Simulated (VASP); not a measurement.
# Nb (Fm-3m) in VASP: single point with PBEsol

Aim: the single point of Nb with PBEsol.

Program: VASP 6.6.1. These are calculated values, not measurements. Logs are shortened: lines on timing, memory, paths and dates and some standing lists are left out, and cuts for length are marked.

### 1 Starting point

The structure is cubic, space group Fm-3m (No. 225). The conventional cell has a = 4.230 Å, b = 4.230 Å, c = 4.230 Å, α = 90.00°, β = 90.00°, γ = 90.00°. Nb (site symmetry m-3m) has 12 Nb at 2.99 Å as nearest neighbours.

This isn't the form of Nb at room conditions, which is bcc.

### 2 Single point, PBEsol

File INCAR:

```
PREC = Accurate
ENCUT = 520
EDIFF = 1E-6
ISMEAR = -1
SIGMA = 0.1
LREAL = False
LASPH = True
NELM = 80
ALGO = Normal
ISIF = 2
LWAVE = False
LCHARG = False
GGA = PS
NBANDS = 12
```

File KPOINTS:

```
Automatic mesh
0
Gamma
  12 12 12
```

File POSCAR:

```
Nb
1.0
    0.0000000000      2.1150000000      2.1150000000
    2.1150000000      0.0000000000      2.1150000000
    2.1150000000      2.1150000000      0.0000000000
Nb
1
Direct
    0.0000000000      0.0000000000      0.0000000000
```

Potentials or basis: VASP PAW PBE potentials, release 64 (Nb_sv).

On the command line:

```console
$ cat potpaw_PBE.64/Nb_sv/POTCAR > POTCAR
$ mpirun -np 1 vasp_std > vasp.out
```

OUTCAR:

```text
PREC = Accurate
   ENCUT = 520
   EDIFF = 1E-6
   ISMEAR = -1
   LREAL = False
   LASPH = True
   NELM = 80
   ISIF = 2
   GGA = PS

 ion  position               nearest neighbor table
   1  0.000  0.000  0.000-

  LATTYP: Found a face centered cubic cell.
 ALAT       =     4.2300000000

  Lattice vectors:

 A1 = (   0.0000000000,   2.1150000000,   2.1150000000)
 A2 = (   2.1150000000,   0.0000000000,   2.1150000000)
 A3 = (   2.1150000000,   2.1150000000,   0.0000000000)

Analysis of symmetry for initial positions (statically):
=====================================================================
 Subroutine PRICEL returns:
 Original cell was already a primitive cell.

 Routine SETGRP: Setting up the symmetry group for a
 face centered cubic supercell.

 Subroutine GETGRP returns: Found 48 space group operations
 (whereof 48 operations were pure point group operations)
 out of a pool of 48 trial point group operations.

The static configuration has the point symmetry O_h .

Analysis of symmetry for dynamics (positions and initial velocities):
=====================================================================
 Subroutine PRICEL returns:
 Original cell was already a primitive cell.

 Routine SETGRP: Setting up the symmetry group for a
 face centered cubic supercell.

 Subroutine GETGRP returns: Found 48 space group operations
 (whereof 48 operations were pure point group operations)
 out of a pool of 48 trial point group operations.

The dynamic configuration has the point symmetry O_h .

 Subroutine INISYM returns: Found 48 space group operations
 (whereof 48 operations are pure point group operations),
 and found     1 'primitive' translations

----------------------------------------------------------------------------------------

                                     Primitive cell

  volume of cell :      18.9217

  direct lattice vectors                    reciprocal lattice vectors
     0.000000000  2.115000000  2.115000000    -0.236406619  0.236406619  0.236406619
     2.115000000  0.000000000  2.115000000     0.236406619 -0.236406619  0.236406619
     2.115000000  2.115000000  0.000000000     0.236406619  0.236406619 -0.236406619

  length of vectors
     2.991061684  2.991061684  2.991061684     0.409468276  0.409468276  0.409468276

  position of ions in fractional coordinates (direct lattice)
     0.000000000  0.000000000  0.000000000

  ion indices of the primitive-cell ions
   primitive index   ion index
                 1           1

----------------------------------------------------------------------------------------

 KPOINTS: Automatic mesh

Automatic generation of k-mesh.
 Grid dimensions read from file:
 generate k-points for:   12   12   12

 Generating k-lattice:

  Cartesian coordinates                     Fractional coordinates (reciprocal lattice)
    -0.019700552  0.019700552  0.019700552     0.083333333  0.000000000  0.000000000
     0.019700552 -0.019700552  0.019700552     0.000000000  0.083333333  0.000000000
     0.019700552  0.019700552 -0.019700552     0.000000000  0.000000000  0.083333333

  Length of vectors
     0.034122356  0.034122356  0.034122356

  Shift w.r.t. Gamma in fractional coordinates (k-lattice)
     0.000000000  0.000000000  0.000000000

 Subroutine IBZKPT returns following result:
 ===========================================

 Found     72 irreducible k-points:

 Following reciprocal coordinates:
            Coordinates               Weight
  0.000000  0.000000  0.000000      1.000000
  0.083333  0.000000  0.000000      8.000000
  0.166667  0.000000  0.000000      8.000000
  0.250000  0.000000  0.000000      8.000000
  0.333333  0.000000  0.000000      8.000000
  0.416667  0.000000  0.000000      8.000000
[... 16 lines left out ...]
  0.500000  0.166667  0.000000     24.000000
 -0.416667  0.166667  0.000000     24.000000
 [... further k-points ...]
   k-points           NKPTS =     72   k-points in BZ     NKDIM =     72   number of bands    NBANDS=     12
   number of dos      NEDOS =    301   number of ions     NIONS =      1
   total plane-waves  NPLWV =  13824
   dimension x,y,z NGX =    24 NGY =   24 NGZ =   24
   dimension x,y,z NGXF=    48 NGYF=   48 NGZF=   48
   ions per type =               1
   NGX,Y,Z   is equivalent  to a cutoff of  13.34, 13.34, 13.34 a.u.
   NGXF,Y,Z  is equivalent  to a cutoff of  26.68, 26.68, 26.68 a.u.
 SYSTEM =  unknown system
   PREC   = accura    normal or accurate (medium, high low for compatibility)
   ISTART =      0    job   : 0-new  1-cont  2-samecut
   ICHARG =      2    charge: 1-file 2-atom 10-const
   ISPIN  =      1    spin polarized calculation?
   LNONCOLLINEAR =      F non collinear calculations
   LSORBIT =      F    spin-orbit coupling
   LASPH  =      T    aspherical Exc in radial PAW
   ENCUT  =  520.0 eV  38.22 Ry    6.18 a.u.   5.56  5.56  5.56*2*pi/ulx,y,z
   NELM   =     80;   NELMIN=  2; NELMDL= -5     # of ELM steps
   EDIFF  = 0.1E-05   stopping-criterion for ELM
   LREAL  =      F    real-space projection
   EDIFFG = 0.1E-04   stopping-criterion for IOM
   NSW    =      0    number of steps for IOM
   IBRION =     -1    ionic relax: 0-MD 1-quasi-New 2-CG
   NFREE  =      0    steps in history (QN), initial steepest desc. (CG)
   ISIF   =      2    stress and relaxation
   ISYM   =      2    0-nonsym 1-usesym 2-fastsym
   POTIM  = 0.5000    time-step for ionic-motion
   TEBEG  =    0.0;   TEEND  =   0.0 temperature during run
   PSTRESS=    0.0 pullay stress
   NELECT =      13.0000    total number of electrons
   NUPDOWN=      -1.0000    fix difference up-down
   EMIN   =  10.00;   EMAX   =-10.00  energy-range for DOS
   EFERMI =   0.00;   METHOD = LEGACY
   ISMEAR =    -1;   SIGMA  =   0.10  broadening in eV -4-tet -1-fermi 0-gaus
   EFERMI_NEDOS =   21; number of points for ismear=-14 and -15
   IALGO  =     38    algorithm
   IMIX   =      4    mixing-type and parameters
     AMIX     =   0.40;   BMIX     =  1.00
     AMIX_MAG =   1.60;   BMIX_MAG =  1.00
  volume/ion in A,a.u.               =      18.92       127.69
  Fermi-wavevector in a.u.,A,eV,Ry     =   1.444560  2.729823 28.392005  2.086754
  Thomas-Fermi vector in A             =   2.562841
   LORBIT       =      0    0 simple, 1 ext, 2 COOP (PROOUT), +10 PAW based schemes
   GGA     = PS    functional components
   LHFCALC =     F    Hartree Fock is set to
   AEXX    =    0.0000 exact exchange contribution
   IVDW    =     0    specifies the selected vdW correction
   LEPSILON=     F    determine dielectric tensor
   LRPA    =     F    only Hartree local field effects (RPA)
 non-spin polarized calculation
  energy-cutoff  :      520.00
  volume of cell :       18.92
 maximum number of plane-waves:       532
 NGX is ok and might be reduce to    24
   NGX = 11   NGY = 11   NGZ = 11

 number of electron      13.0000001 magnetization

 Free energy of the ion-electron system (eV)
  ---------------------------------------------------
  ext. energy  EPLUGINS =         0.00000000
  ---------------------------------------------------
  free energy    TOTEN  =       -10.60936157 eV

  energy without entropy =      -10.55690727  energy(sigma->0) =      -10.58313442

 E-fermi :  10.7300     XC(G=0): -12.3782

 val. band max:       10.7284575818   @ k =   0.4167   0.0000   0.0000
 cond. band min:      10.7562264524   @ k =   0.5000   0.1667   0.0833
 fundamental gap:      0.0277688707
 Fermi energy:        10.7299745386

 k-point     1 :       0.0000    0.0000    0.0000
  band No.  band energies     occupation
      1     -43.9810      2.00000
      2     -19.4029      2.00000
      3     -19.4029      2.00000
      4     -19.4029      2.00000
      5       4.4884      2.00000
      6      10.8292      0.54103
      7      10.8292      0.54103
      8      10.8292      0.54103
      9      13.3924      0.00000
     10      13.3924      0.00000
     11      22.5413      0.00000
     12      27.2446      0.00000

 k-point     2 :       0.0833    0.0000    0.0000
  band No.  band energies     occupation
      1     -43.9685      2.00000
      2     -19.4863      2.00000
      3     -19.4133      2.00000
      4     -19.4133      2.00000
      5       4.7435      2.00000
      6      10.6359      1.43846
      7      10.9443      0.20990
      8      10.9443      0.20990
      9      13.2929      0.00000
     10      13.2929      0.00000
     11      23.0474      0.00000
     12      26.2560      0.00000

 k-point     3 :       0.1667    0.0000    0.0000
  band No.  band energies     occupation
      1     -43.9345      2.00000
      2     -19.7097      2.00000
      3     -19.4414      2.00000
      4     -19.4414      2.00000
      5       5.4335      2.00000
      6      10.2320      1.98634
      7      11.1738      0.02335
      8      11.1738      0.02335
      9      13.1730      0.00000
     10      13.1730      0.00000
     11      23.9856      0.00000
     12      25.0077      0.00000
[... 286 lines left out ...]
 k-point    23 :       0.5000    0.1667    0.0000
  band No.  band energies     occupation
      1     -43.7770      2.00000
      2     -20.4532      2.00000
      3     -19.7328      2.00000
      4     -19.6218      2.00000
      5       7.6275      2.00000
      6       9.5796      1.99998
      7      10.8491      0.46622
      8      11.4874      0.00103
      9      15.4301      0.00000
     10      16.5343      0.00000
     11      20.7670      0.00000
     12      24.1633      0.00000

 k-point    24 :      -0.4167    0.1667    0.0000
  band No.  band energies     occupation
      1     -43.7738      2.00000
      2     -20.4635      2.00000
      3     -19.7717      2.00000
      4     -19.5975      2.00000
      5       7.7040      2.00000
      6       9.6418      1.99996
      7      11.0083      0.11647
      8      11.3758      0.00313
      9      14.8851      0.00000
     10      17.1189      0.00000
     11      20.6629      0.00000
     12      24.1165      0.00000

 [... further k-points ...]

------------------------ aborting loop because EDIFF is reached ----------------------------------------

  FORCE on cell =-STRESS in cart. coord.  units (eV):
  Direction    XX          YY          ZZ          XY          YZ          ZX
  --------------------------------------------------------------------------------------
  -------------------------------------------------------------------------------------
  Total       -0.8222553     -0.8222553     -0.8222553     -0.0000000     -0.0000000      0.0000000
  in kB      -69.6235443    -69.6235443    -69.6235443     -0.0000000     -0.0000000      0.0000000
  external PRESSURE =     -69.6235443 kB  Pullay stress =       0.0000000 kB

 VOLUME and BASIS-vectors are now :
 -----------------------------------------------------------------------------
  energy-cutoff  :      520.00
  volume of cell :       18.92
      direct lattice vectors                 reciprocal lattice vectors
     0.000000000  2.115000000  2.115000000    -0.236406619  0.236406619  0.236406619
     2.115000000  0.000000000  2.115000000     0.236406619 -0.236406619  0.236406619
     2.115000000  2.115000000  0.000000000     0.236406619  0.236406619 -0.236406619

 POSITION                                       TOTAL-FORCE (eV/Angst)
 -----------------------------------------------------------------------------------
      0.00000      0.00000      0.00000        -0.000000     -0.000000      0.000000
 -----------------------------------------------------------------------------------
    total drift:                                0.000000     -0.000000      0.000000

  FREE ENERGIE OF THE ION-ELECTRON SYSTEM (eV)
  ---------------------------------------------------
  free  energy   TOTEN  =       -10.6093615723 eV

  energy  without entropy=      -10.5569072745  energy(sigma->0) =      -10.58313442
```

It took 15 s on 1 thread of Intel Xeon Platinum 8259CL at 2.50GHz (Skylake/Cascade Lake), shared host; peak memory 0.14 GiB.

Results:

```
Free energy            : -10.6094 eV
Pressure               : -7.0 GPa
Band gap on the k mesh : none (metal or under the smearing width)
```

Caveat: the PAW data sets were made with another functional, which shifts forces and pressure a little.
